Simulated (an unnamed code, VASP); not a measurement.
# MoSe2: VASP beside the unnamed code

One calculation is typed for both programs; each brings its own data sets. How far apart do they land? The cell is taken from a series of runs on this material, whose earlier steps may have relaxed, scaled, displaced or heated it; both programs get it as it stands.

Main program and level: unnamed code; plane waves, with VASP 6.6.1 beside it; PBE with D4.

**1. The structure**

It takes space group P6_3/mmc (No. 194, hexagonal). The conventional cell has a = 3.288 Å, b = 3.288 Å, c = 12.900 Å, α = 90.00°, β = 90.00°, γ = 120.00°. Mo has 6 Se at 2.49 Å nearest. Nearest to Se lie 3 Mo at 2.49 Å. Farther neighbours and most contacts between anions are not listed.

Coordinates:

```
Mo Se
1.0
     3.28800    0.00000    0.00000
    -1.64400    2.84749    0.00000
     0.00000    0.00000   12.90000
Mo Se
2 4
Direct
  0.33333 0.66667 0.25000
  0.66667 0.33333 0.75000
  0.33333 0.66667 0.62500
  0.66667 0.33333 0.12500
  0.33333 0.66667 0.87500
  0.66667 0.33333 0.37500
```

**2. VASP: relaxation of cell and atoms, PBE with D4**

The relaxed volume is the usual yardstick between codes: in a stiff, nearly cubic crystal its relative difference is about their pressure difference at one cell divided by the bulk modulus.

Lines of VASP's logs that name or quote its potential files are left out.

INCAR

```
SYSTEM = MoSe2
PREC = Accurate
ENCUT = 500
EDIFF = 1E-07
NELM = 120
ISMEAR = 0
SIGMA = 0.02
LREAL = .FALSE.
ALGO = Normal
GGA = PE
IVDW = 13
NBANDS = 32
LASPH = .TRUE.
LORBIT = 11
LWAVE = .FALSE.
LCHARG = .FALSE.
ISIF = 3
IBRION = 2
NSW = 80
EDIFFG = -0.005
GGA_COMPAT = .FALSE.
NELMIN = 4
EFERMI = MIDGAP
KPAR = 2
```

POSCAR

```
MoSe2
1.0
    3.2880000000      0.0000000000      0.0000000000
   -1.6440000000      2.8474920000      0.0000000000
    0.0000000000      0.0000000000     12.9000000000
Mo Se
2 4
Direct
    0.3333333333      0.6666666667      0.2500000000
    0.6666666667      0.3333333333      0.7500000000
    0.3333333333      0.6666666667      0.6250000000
    0.6666666667      0.3333333333      0.1250000000
    0.3333333333      0.6666666667      0.8750000000
    0.6666666667      0.3333333333      0.3750000000
```

KPOINTS

```
Automatic mesh
0
Gamma
9 9 2
0 0 0
```

PAW data sets: Mo_sv and Se (PBE family, release 64).

Command:

```console
$ mpirun -np 2 vasp_std
```

Numbers of over 12 decimals in the logs are rounded to 6 here.

Log:

```text
[banner, memory and clock lines left out]
running    2 mpi-ranks, on    1 nodes
 distrk:  each k-point on    1 cores,    2 groups
 distr:  one band on    1 cores,    1 groups

 POSCAR found type information on POSCAR MoSe
 POSCAR found :  2 types and       6 ions
 LDA part: xc-table for (Slater+PW92), standard interpolation
 POSCAR, INCAR and KPOINTS ok, starting setup
 FFT: planning ... GRIDC
 FFT: planning ... GRID_SOFT
 FFT: planning ... GRID
 WAVECAR not read
 entering main loop
       N       E                     dE             d eps       ncg     rms          rms(c)
DAV:   1     0.428963612935E+03    0.42896E+03   -0.28423E+04  1744   0.147E+03
DAV:   2    -0.186884822263E+02   -0.44765E+03   -0.43707E+03  1920   0.370E+02
DAV:   3    -0.411262046668E+02   -0.22438E+02   -0.22196E+02  1968   0.721E+01
DAV:   4    -0.415691697121E+02   -0.44297E+00   -0.44185E+00  1880   0.972E+00
DAV:   5    -0.415780601899E+02   -0.88905E-02   -0.88708E-02  2032   0.119E+00    0.273E+01
DAV:   6    -0.403224256133E+02    0.12556E+01   -0.12516E+01  1680   0.193E+01    0.794E+00
DAV:   7    -0.400304211553E+02    0.29200E+00   -0.70642E+00  1680   0.131E+01    0.704E+00
DAV:   8    -0.397207307028E+02    0.30969E+00   -0.11388E+00  1872   0.589E+00    0.172E+00
DAV:   9    -0.397250799685E+02   -0.43493E-02   -0.10341E-01  1928   0.159E+00    0.918E-01
DAV:  10    -0.397218591867E+02    0.32208E-02   -0.21452E-02  1936   0.887E-01    0.111E-01
DAV:  11    -0.397220582432E+02   -0.19906E-03   -0.74896E-04  1896   0.150E-01    0.500E-02
DAV:  12    -0.397220632984E+02   -0.50552E-05   -0.27733E-04  1936   0.956E-02    0.199E-02
DAV:  13    -0.397220795046E+02   -0.16206E-04   -0.35021E-05  1856   0.286E-02    0.150E-02
DAV:  14    -0.397220807987E+02   -0.12942E-05   -0.11669E-05  2024   0.167E-02    0.406E-03
DAV:  15    -0.397220808401E+02   -0.41313E-07   -0.34746E-07  1688   0.289E-03
   1 F= -.42546029E+02 E0= -.42546029E+02  d E =-.425460E+02
[... from here on, the cycles between the ionic steps are left out ...]
   2 F= -.42329113E+02 E0= -.42329113E+02  d E =0.216916E+00
  11 F= -.42680629E+02 E0= -.42680629E+02  d E =-.957584E-02
  12 F= -.42681394E+02 E0= -.42681394E+02  d E =-.765024E-03
  13 F= -.42683287E+02 E0= -.42683287E+02  d E =-.265881E-02
  14 F= -.42685262E+02 E0= -.42685262E+02  d E =-.463314E-02
  15 F= -.42685285E+02 E0= -.42685285E+02  d E =-.465630E-02
  16 F= -.42685303E+02 E0= -.42685303E+02  d E =-.467404E-02
  17 F= -.42685329E+02 E0= -.42685329E+02  d E =-.259593E-04
  18 F= -.42685336E+02 E0= -.42685336E+02  d E =-.338004E-04
 curvature:  -2.04 expect dE=-0.437E-04 dE for cont linesearch -0.144E-05
 ZBRENT: extrapolating
 opt :   0.6817  next Energy=   -42.685338 (dE=-0.353E-04)
 bond charge predicted
       N       E                     dE             d eps       ncg     rms          rms(c)
DAV:   1    -0.398385898495E+02   -0.40890E-03   -0.96694E-04  1552   0.180E-01    0.285E-02
DAV:   2    -0.398385804381E+02    0.94115E-05   -0.15943E-04  1760   0.724E-02    0.178E-02
DAV:   3    -0.398385742374E+02    0.62007E-05   -0.26490E-05  1696   0.230E-02    0.622E-03
DAV:   4    -0.398385737405E+02    0.49682E-06   -0.37954E-06  1688   0.106E-02    0.445E-03
DAV:   5    -0.398385736018E+02    0.13872E-06   -0.94509E-08  1120   0.174E-03    0.222E-03
DAV:   6    -0.398385734775E+02    0.12435E-06   -0.96454E-08   904   0.142E-03    0.254E-04
DAV:   7    -0.398385735038E+02   -0.26285E-07   -0.14288E-08   832   0.719E-04
  19 F= -.42685329E+02 E0= -.42685329E+02  d E =-.262017E-04
 curvature:  -2.15 expect dE=-0.213E-04 dE for cont linesearch -0.414E-09
 trial: gam=-0.14556 g(F)=  0.640E-06 g(S)=  0.925E-05 ort =-0.361E-06 (trialstep = 0.245E+00)
 search vector abs. value=  0.244E-04
 reached required accuracy - stopping structural energy minimisation
```

Hardware: 2 MPI ranks of AMD EPYC 9B45 (Zen 5), shared host.

Parts of OUTCAR (step 2):

```text
ion  position               nearest neighbor table
   1  0.333  0.667  0.250-   4 2.49   6 2.49   4 2.49   6 2.49   4 2.49   6 2.49
   2  0.667  0.333  0.750-   3 2.49   5 2.49   3 2.49   5 2.49   3 2.49   5 2.49
   3  0.333  0.667  0.625-   2 2.49   2 2.49   2 2.49
   4  0.667  0.333  0.125-   1 2.49   1 2.49   1 2.49
   5  0.333  0.667  0.875-   2 2.49   2 2.49   2 2.49
   6  0.667  0.333  0.375-   1 2.49   1 2.49   1 2.49

  LATTYP: Found a hexagonal cell.
 ALAT       =     3.2880000000
 C/A-ratio  =     3.9233576642

 Subroutine GETGRP returns: Found 24 space group operations
 (whereof 12 operations were pure point group operations)

The static configuration has the point symmetry D_3d.
 The point group associated with its full space group is D_6h.

 Found     24 irreducible k-points:

   k-points           NKPTS =     24   k-points in BZ     NKDIM =     24   number of bands    NBANDS=     32

   dimension x,y,z NGX =    24 NGY =   24 NGZ =   96
   dimension x,y,z NGXF=    48 NGYF=   48 NGZF=  192

   ENCUT  =  500.0 eV  36.75 Ry    6.06 a.u.   5.99  5.99 23.52*2*pi/ulx,y,z

   NELECT =      52.0000    total number of electrons

 k-points in reciprocal lattice and weights: Automatic mesh
   0.00000000  0.00000000  0.00000000       0.006
   0.11111111  0.00000000  0.00000000       0.037
   0.22222222 -0.00000000  0.00000000       0.037
   0.33333333  0.00000000  0.00000000       0.037
   0.44444444 -0.00000000  0.00000000       0.037
   0.11111111  0.11111111  0.00000000       0.037
   0.22222222  0.11111111  0.00000000       0.074
   0.33333333  0.11111111  0.00000000       0.074
   0.44444444  0.11111111  0.00000000       0.037
[...]
0.33333333  0.22222222  0.50000000       0.074
   0.33333333  0.33333333  0.50000000       0.012

 average (electrostatic) potential at core
       1 -75.3527       2 -75.3527       3 -51.9238       4 -51.9238       5 -51.9238
       6 -51.9238

 E-fermi :   7.0186

 k-point     1 :       0.0000    0.0000    0.0000
  band No.  band energies     occupation
    ...
     22       5.1166      2.00000
     23       5.1166      2.00000
     24       5.4274      2.00000
     25       5.8525      2.00000
     26       6.5773      2.00000
     27       9.0592      0.00000
     28       9.0592      0.00000
     29       9.1399      0.00000
     30       9.1399      0.00000
     31       9.2088      0.00000
    ...

 k-point     2 :       0.1111    0.0000    0.0000
  band No.  band energies     occupation
    ...
     22       4.8510      2.00000
     23       5.0769      2.00000
     24       5.4660      2.00000
     25       5.9949      2.00000
     26       6.2774      2.00000
     27       8.6619      0.00000
     28       8.7097      0.00000
     29       8.8149      0.00000
     30       8.9004      0.00000
     31       8.9345      0.00000
    ...

 k-point     3 :       0.2222   -0.0000    0.0000
  band No.  band energies     occupation
    ...
     22       4.6716      2.00000
     23       4.7469      2.00000
     24       5.3754      2.00000
     25       5.4466      2.00000
     26       5.5426      2.00000
     27       7.8062      0.00000
     28       8.4339      0.00000
     29       8.4918      0.00000
     30       8.6210      0.00000
     31       8.7304      0.00000
    ...

  DFT-D4 for vdW energy calculation

  Edisp (eV):   -2.84676

  Total       0.01165     0.01165    -0.02965     0.00000    -0.00000     0.00000
  in kB       0.15596     0.15596    -0.39699     0.00000    -0.00000     0.00000
  external pressure =       -0.03 kB  Pullay stress =        0.00 kB

  energy-cutoff  :      500.00
  volume of cell :      119.68
      direct lattice vectors                 reciprocal lattice vectors
     3.282389302 -0.000000000 -0.000000000     0.304656123  0.175893266  0.000000000
    -1.641194651  2.842632990  0.000000000     0.000000000  0.351786532  0.000000000
    -0.000000000 -0.000000000 12.826262745     0.000000000 -0.000000000  0.077965033

 POSITION                                       TOTAL-FORCE (eV/Angst)
 -----------------------------------------------------------------------------------
     -0.00000      1.89509      3.20657        -0.000000      0.000000     -0.000000
      1.64119      0.94754      9.61970         0.000000     -0.000000     -0.000000
     -0.00000      1.89509      7.94447         0.000000      0.000000      0.001821
      1.64119      0.94754      1.53133         0.000000     -0.000000      0.001821
     -0.00000      1.89509     11.29493         0.000000      0.000000     -0.001821
      1.64119      0.94754      4.88180         0.000000     -0.000000     -0.001821
 -----------------------------------------------------------------------------------
    total drift:                               -0.000000      0.000000     -0.000000

  FREE ENERGIE OF THE ION-ELECTRON SYSTEM (eV)
  ---------------------------------------------------
  free  energy   TOTEN  =       -42.6853288234 eV

  energy  without entropy=      -42.6853288234  energy(sigma->0) =      -42.68532882

 reached required accuracy - stopping structural energy minimisation

 total charge
# of ion       s       p       d       tot
------------------------------------------
    1        2.274   6.185   3.951  12.410
    2        2.274   6.185   3.951  12.410
    3        1.480   2.328   0.065   3.874
    4        1.480   2.328   0.065   3.874
    5        1.480   2.328   0.065   3.874
    6        1.480   2.328   0.065   3.874
--------------------------------------------------
tot         10.469  21.684   8.162  40.315

[... 3 further parts left out ...]
```

CONTCAR:

```
MoSe2
   1.00000000000000
     3.2823893018963006   -0.0000000000000000   -0.0000000000000000
    -1.6411946509481503    2.8426329902179104    0.0000000000000000
    -0.0000000000000000   -0.0000000000000000   12.8262627448493554
  Mo              Se
     2     4
Direct
     0.3333333332999970    0.6666666667000030    0.2500000000000000
     0.6666666667000030    0.3333333332999970    0.7500000000000000
     0.3333333332999970    0.6666666667000030    0.6193904990721310
     0.6666666667000030    0.3333333332999970    0.1193904990721308
     0.3333333332999970    0.6666666667000030    0.8806095009278690
     0.6666666667000030    0.3333333332999970    0.3806095009278692
```

[end of part 1 of 2]

[Lines on the potential files, build, host, timing and source positions are cut from VASP's logs without a mark.]

[Logs are printed without paths, hosts, clocks, repeated set-up lines and the standing remarks that a program may print on its own settings, such as how far it seeks lower states.]

[Hosts, paths, dates, database ids (printed as entryN), source tags and the programs' standing remarks are cut or masked in the printed files.]

[VASP runs that did not converge can be left out without a line of their own.]
